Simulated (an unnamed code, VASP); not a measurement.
## Ti3AlN in two plane-wave programs

Aim: how closely do two programs agree when they are given the same cell, functional and k mesh? The cell is taken from a series of runs on this material, whose earlier steps may have relaxed, scaled, displaced or heated it; both programs get it as it stands.

Program: the unnamed code. Level of theory: plane waves, with VASP 6.6.1 beside it; PBEsol. Results are calculated unless marked as measured.

### 1. Set-up

It takes space group Pm-3m (No. 221, cubic). The conventional cell has a = 4.086 Å, b = 4.086 Å, c = 4.086 Å, α = 90.00°, β = 90.00°, γ = 90.00°. Ti has 2 N at 2.04 Å nearest. Nearest to Al lie 12 Ti at 2.89 Å. N has 6 Ti at 2.04 Å nearest. Farther neighbours and most contacts between anions are not listed.

Structure file:

```cif
data_structure
_symmetry_space_group_name_H-M 'P 1'
_symmetry_Int_Tables_number 1
_cell_length_a 4.0858
_cell_length_b 4.0858
_cell_length_c 4.0858
_cell_angle_alpha 90.000
_cell_angle_beta 90.000
_cell_angle_gamma 90.000
_cell_volume 68.21
loop_
_atom_site_label
_atom_site_type_symbol
_atom_site_fract_x
_atom_site_fract_y
_atom_site_fract_z
_atom_site_occupancy
Ti1 Ti 0.50000 0.00000 0.50000 1
Ti2 Ti 0.50000 0.50000 0.00000 1
Ti3 Ti 0.00000 0.50000 0.50000 1
Al4 Al 0.00000 0.00000 0.00000 1
N5 N 0.50000 0.50000 0.50000 1
```

### 2. VASP: relaxation of cell and atoms, PBEsol, pair 1

The relaxed volume is the usual yardstick between codes: in a stiff, nearly cubic crystal its relative difference is about their pressure difference at one cell divided by the bulk modulus.

Lines of VASP's logs that name or quote its potential files are left out.

File INCAR:

```
SYSTEM = Ti3AlN
PREC = Accurate
ENCUT = 600
EDIFF = 1E-07
NELM = 120
ISMEAR = 1
SIGMA = 0.2
LREAL = .FALSE.
ALGO = Normal
GGA = PS
NBANDS = 28
LASPH = .TRUE.
LORBIT = 11
LWAVE = .FALSE.
LCHARG = .FALSE.
ISIF = 3
IBRION = 2
NSW = 80
EDIFFG = -0.005
GGA_COMPAT = .FALSE.
NELMIN = 4
KPAR = 2
```

File POSCAR:

```
Ti3AlN
1.0
    4.0857800000      0.0000000000      0.0000000000
    0.0000000000      4.0857800000      0.0000000000
    0.0000000000      0.0000000000      4.0857800000
Ti Al N
3 1 1
Direct
    0.5000000000      0.0000000000      0.5000000000
    0.5000000000      0.5000000000      0.0000000000
    0.0000000000      0.5000000000      0.5000000000
    0.0000000000      0.0000000000      0.0000000000
    0.5000000000      0.5000000000      0.5000000000
```

File KPOINTS:

```
Automatic mesh
0
Gamma
12 12 12
0 0 0
```

PAW data sets: Ti_sv, Al and N (PBE family, release 64).

Started as:

```bash
mpirun -np 2 vasp_std
```

Numbers of over 12 decimals in the logs are rounded to 6 here.

What it wrote:

```text
[banner, memory and clock lines left out]
running    2 mpi-ranks, on    1 nodes
 distrk:  each k-point on    1 cores,    2 groups
 distr:  one band on    1 cores,    1 groups

 POSCAR found type information on POSCAR TiAlN
 POSCAR found :  3 types and       5 ions
|                                                                             |
|               ----> ADVICE to this user running VASP <----                  |
|                                                                             |
|     You enforced a specific xc type in the INCAR file but a different       |
|     [... a line on the potential file left out ...]
|     I HOPE YOU KNOW WHAT YOU ARE DOING!                                     |
|                                                                             |

 LDA part: xc-table for (Slater+PW92), standard interpolation
 POSCAR, INCAR and KPOINTS ok, starting setup
 FFT: planning ... GRIDC
 FFT: planning ... GRID_SOFT
 FFT: planning ... GRID
 WAVECAR not read
 entering main loop
       N       E                     dE             d eps       ncg     rms          rms(c)
DAV:   1     0.585323718581E+03    0.58532E+03   -0.24088E+04  4720   0.204E+03
DAV:   2     0.330811162382E+02   -0.55224E+03   -0.54131E+03  4708   0.586E+02
DAV:   3    -0.435466863766E+02   -0.76628E+02   -0.75291E+02  7904   0.184E+02
DAV:   4    -0.507012427945E+02   -0.71546E+01   -0.70564E+01  7036   0.496E+01
DAV:   5    -0.510849196429E+02   -0.38368E+00   -0.38308E+00  7196   0.109E+01    0.241E+01
DAV:   6    -0.429262173784E+02    0.81587E+01   -0.57997E+01  6628   0.595E+01    0.725E+00
DAV:   7    -0.429071096140E+02    0.19108E-01   -0.54073E+00  6252   0.144E+01    0.465E+00
DAV:   8    -0.429195857618E+02   -0.12476E-01   -0.10002E+00  6744   0.479E+00    0.157E+00
DAV:   9    -0.429053043301E+02    0.14281E-01   -0.55634E-01  7224   0.333E+00    0.117E+00
DAV:  10    -0.428963993965E+02    0.89049E-02   -0.69207E-02  6532   0.157E+00    0.457E-01
DAV:  11    -0.428950982716E+02    0.13011E-02   -0.14561E-02  7136   0.701E-01    0.824E-02
DAV:  12    -0.428951784203E+02   -0.80149E-04   -0.58683E-04  6368   0.169E-01    0.195E-02
DAV:  13    -0.428951807910E+02   -0.23707E-05   -0.11926E-04  7280   0.552E-02    0.169E-02
DAV:  14    -0.428951759823E+02    0.48086E-05   -0.51246E-05  6772   0.443E-02    0.266E-03
DAV:  15    -0.428951761198E+02   -0.13746E-06   -0.26420E-06  6452   0.104E-02    0.716E-04
DAV:  16    -0.428951762022E+02   -0.82453E-07   -0.11344E-07  3324   0.286E-03
   1 F= -.42895176E+02 E0= -.42898501E+02  d E =-.428952E+02
 curvature:   0.00 expect dE= 0.000E+00 dE for cont linesearch  0.000E+00
 trial: gam= 0.00000 g(F)=  0.000E+00 g(S)=  0.538E-04 ort = 0.000E+00 (trialstep = 0.100E+01)
 search vector abs. value=  0.538E-04
 bond charge predicted
       N       E                     dE             d eps       ncg     rms          rms(c)
DAV:   1    -0.428958852329E+02   -0.70911E-03   -0.18759E-02  5532   0.156E+00    0.228E-01
DAV:   2    -0.428952550717E+02    0.63016E-03   -0.53721E-03  6976   0.644E-01    0.735E-02
DAV:   3    -0.428951709334E+02    0.84138E-04   -0.40213E-04  6676   0.110E-01    0.231E-02
DAV:   4    -0.428951662057E+02    0.47277E-05   -0.92261E-05  7856   0.427E-02    0.971E-03
DAV:   5    -0.428951712346E+02   -0.50289E-05   -0.19220E-05  7232   0.189E-02    0.771E-03
DAV:   6    -0.428951759549E+02   -0.47203E-05   -0.10803E-05  7100   0.118E-02    0.510E-03
DAV:   7    -0.428951764597E+02   -0.50480E-06   -0.47390E-06  7280   0.104E-02    0.122E-03
DAV:   8    -0.428951763584E+02    0.10129E-06   -0.65491E-07  5856   0.372E-03    0.106E-03
DAV:   9    -0.428951762308E+02    0.12765E-06   -0.23255E-07  4152   0.285E-03    0.386E-04
DAV:  10    -0.428951763059E+02   -0.75147E-07   -0.28618E-08  2700   0.143E-03
   2 F= -.42895176E+02 E0= -.42898502E+02  d E =-.103660E-06
 trial-energy change:   -0.000000  1 .order    0.000001   -0.000054    0.000056
 step:   0.5055(harm=  0.4918)  dis= 0.00000  next Energy=   -42.895190 (dE=-0.137E-04)
 bond charge predicted
       N       E                     dE             d eps       ncg     rms          rms(c)
DAV:   1    -0.428953629793E+02   -0.18675E-03   -0.45810E-03  5472   0.768E-01    0.113E-01
DAV:   2    -0.428952063509E+02    0.15663E-03   -0.13116E-03  6960   0.318E-01    0.364E-02
DAV:   3    -0.428951858213E+02    0.20530E-04   -0.98946E-05  6604   0.543E-02    0.114E-02
DAV:   4    -0.428951853719E+02    0.44942E-06   -0.22390E-05  7880   0.210E-02    0.480E-03
DAV:   5    -0.428951873764E+02   -0.20045E-05   -0.47377E-06  7264   0.933E-03    0.382E-03
DAV:   6    -0.428951896101E+02   -0.22336E-05   -0.25402E-06  7044   0.573E-03    0.253E-03
DAV:   7    -0.428951903683E+02   -0.75823E-06   -0.11656E-06  7092   0.516E-03    0.579E-04
DAV:   8    -0.428951905488E+02   -0.18047E-06   -0.13478E-07  3248   0.187E-03    0.422E-04
DAV:   9    -0.428951905798E+02   -0.30996E-07   -0.43493E-08  2548   0.146E-03
   3 F= -.42895191E+02 E0= -.42898516E+02  d E =-.143775E-04
 curvature:  -0.25 expect dE=-0.414E-08 dE for cont linesearch -0.414E-08
 trial: gam= 0.00000 g(F)=  0.186E-66 g(S)=  0.169E-07 ort =-0.952E-06 (trialstep = 0.901E+00)
 search vector abs. value=  0.170E-07
 reached required accuracy - stopping structural energy minimisation
```

From OUTCAR (step 2):

```text
ion  position               nearest neighbor table
   1  0.500  0.000  0.500-   5 2.04   5 2.04   4 2.89   2 2.89   2 2.89   4 2.89   2 2.89   3 2.89
                             3 2.89   2 2.89   3 2.89   4 2.89   4 2.89   3 2.89
   2  0.500  0.500  0.000-   5 2.04   5 2.04   4 2.89   1 2.89   1 2.89   3 2.89   3 2.89   1 2.89
                             4 2.89   1 2.89   3 2.89   4 2.89   3 2.89   4 2.89
   3  0.000  0.500  0.500-   5 2.04   5 2.04   4 2.89   1 2.89   2 2.89   4 2.89   1 2.89   4 2.89
                             4 2.89   1 2.89   2 2.89   2 2.89   2 2.89   1 2.89
   4  0.000  0.000  0.000-   1 2.89   2 2.89   3 2.89   1 2.89   3 2.89   2 2.89   3 2.89   3 2.89
                             1 2.89   2 2.89   1 2.89   2 2.89
   5  0.500  0.500  0.500-   1 2.04   2 2.04   3 2.04   2 2.04   1 2.04   3 2.04

  LATTYP: Found a simple cubic cell.
 ALAT       =     4.0857800000

 Subroutine GETGRP returns: Found 48 space group operations
 (whereof 48 operations were pure point group operations)

The static configuration has the point symmetry O_h .

 Found     84 irreducible k-points:

   k-points           NKPTS =     84   k-points in BZ     NKDIM =     84   number of bands    NBANDS=     28

   dimension x,y,z NGX =    36 NGY =   36 NGZ =   36
   dimension x,y,z NGXF=    72 NGYF=   72 NGZF=   72

   ENCUT  =  600.0 eV  44.10 Ry    6.64 a.u.   8.16  8.16  8.16*2*pi/ulx,y,z

   NELECT =      44.0000    total number of electrons

 k-points in reciprocal lattice and weights: Automatic mesh
   0.00000000  0.00000000  0.00000000       0.001
   0.08333333  0.00000000  0.00000000       0.003
   0.16666667  0.00000000  0.00000000       0.003
   0.25000000  0.00000000  0.00000000       0.003
   0.33333333  0.00000000  0.00000000       0.003
   0.41666667  0.00000000  0.00000000       0.003
   0.50000000  0.00000000  0.00000000       0.002
   0.08333333  0.08333333  0.00000000       0.007
   0.16666667  0.08333333  0.00000000       0.014
[...]
0.50000000  0.50000000  0.41666667       0.003
   0.50000000  0.50000000  0.50000000       0.001

 average (electrostatic) potential at core
       1 -71.3908       2 -71.3908       3 -71.3908       4 -70.2567       5 -60.2784

 E-fermi :   9.3150

 k-point     1 :       0.0000    0.0000    0.0000
  band No.  band energies     occupation
    ...
     18       7.1580      2.00000
     19       7.1580      2.00000
     20       7.4288      2.00000
     21       7.4288      2.00000
     22       7.4288      2.00000
     23      10.5720     -0.00000
     24      10.5720     -0.00000
     25      10.5720     -0.00000
     26      10.9650     -0.00000
     27      10.9650     -0.00000
    ...

 k-point     2 :       0.0833    0.0000    0.0000
  band No.  band energies     occupation
    ...
     18       7.1197      2.00000
     19       7.2214      2.00000
     20       7.4541      2.00000
     21       7.4541      2.00000
     22       7.4553      2.00000
     23      10.3976     -0.00000
     24      10.3976     -0.00000
     25      10.5276     -0.00000
     26      10.5566     -0.00000
     27      11.2552     -0.00000
    ...

 k-point     3 :       0.1667    0.0000    0.0000
  band No.  band energies     occupation
    ...
     18       6.9335      2.00000
     19       7.4058      2.00000
     20       7.5017      2.00000
     21       7.5017      2.00000
     22       7.5313      2.00000
     23      10.1030     -0.00000
     24      10.2544     -0.00000
     25      10.2544     -0.00000
     26      10.4030     -0.00000
     27      11.4160     -0.00000
    ...

  Total       -0.0007631     -0.0007631     -0.0007631      0.0000000      0.0000000     -0.0000000
  in kB       -0.0179134     -0.0179134     -0.0179134      0.0000000      0.0000000     -0.0000000
  external PRESSURE =      -0.0179134 kB  Pullay stress =       0.0000000 kB

  energy-cutoff  :      600.00
  volume of cell :       68.25
      direct lattice vectors                 reciprocal lattice vectors
     4.086639001  0.000000000  0.000000000     0.244699862  0.000000000  0.000000000
     0.000000000  4.086639001 -0.000000000    -0.000000000  0.244699862  0.000000000
    -0.000000000 -0.000000000  4.086639001    -0.000000000  0.000000000  0.244699862

 POSITION                                       TOTAL-FORCE (eV/Angst)
 -----------------------------------------------------------------------------------
      2.04332      0.00000      2.04332        -0.000000     -0.000000      0.000000
      2.04332      2.04332     -0.00000         0.000000      0.000000      0.000000
     -0.00000      2.04332      2.04332        -0.000000     -0.000000      0.000000
      0.00000      0.00000      0.00000         0.000000      0.000000      0.000000
      2.04332      2.04332      2.04332         0.000000      0.000000      0.000000
 -----------------------------------------------------------------------------------
    total drift:                                0.000000      0.000000      0.000000

  FREE ENERGIE OF THE ION-ELECTRON SYSTEM (eV)
  ---------------------------------------------------
  free  energy   TOTEN  =       -42.8951905798 eV

  energy  without entropy=      -42.9051656985  energy(sigma->0) =      -42.89851562

 reached required accuracy - stopping structural energy minimisation

 total charge
# of ion       s       p       d       tot
------------------------------------------
    1        2.194   6.182   2.009  10.386
    2        2.194   6.182   2.009  10.386
    3        2.194   6.182   2.009  10.386
    4        0.412   0.408   0.000   0.820
    5        1.251   2.512   0.000   3.763
--------------------------------------------------
tot          8.246  21.466   6.028  35.741

[... 3 further parts left out ...]
```

CONTCAR:

```
Ti3AlN
   1.00000000000000
     4.0866390014746345    0.0000000000000000    0.0000000000000000
     0.0000000000000000    4.0866390014746345   -0.0000000000000000
    -0.0000000000000000   -0.0000000000000000    4.0866390014746345
  Ti              Al              N
     3     1     1
Direct
     0.5000000000000000    0.0000000000000000    0.5000000000000000
     0.5000000000000000    0.5000000000000000    0.0000000000000000
     0.0000000000000000    0.5000000000000000    0.5000000000000000
     0.0000000000000000    0.0000000000000000    0.0000000000000000
     0.5000000000000000    0.5000000000000000    0.5000000000000000
```

This run has no spin polarisation, so a moment on Ti, if there is one, isn't seen.

(Part 1 of 3 ends here.)

[Lines on the potential files, build, host, timing and source positions are cut from VASP's logs without a mark.]

[Logs are printed without paths, hosts, clocks, repeated set-up lines and the standing remarks that a program may print on its own settings, such as how far it seeks lower states.]

[Hosts, paths, dates, database ids (printed as entryN), source tags and the programs' standing remarks are cut or masked in the printed files.]

[VASP runs that did not converge can be left out without a line of their own.]
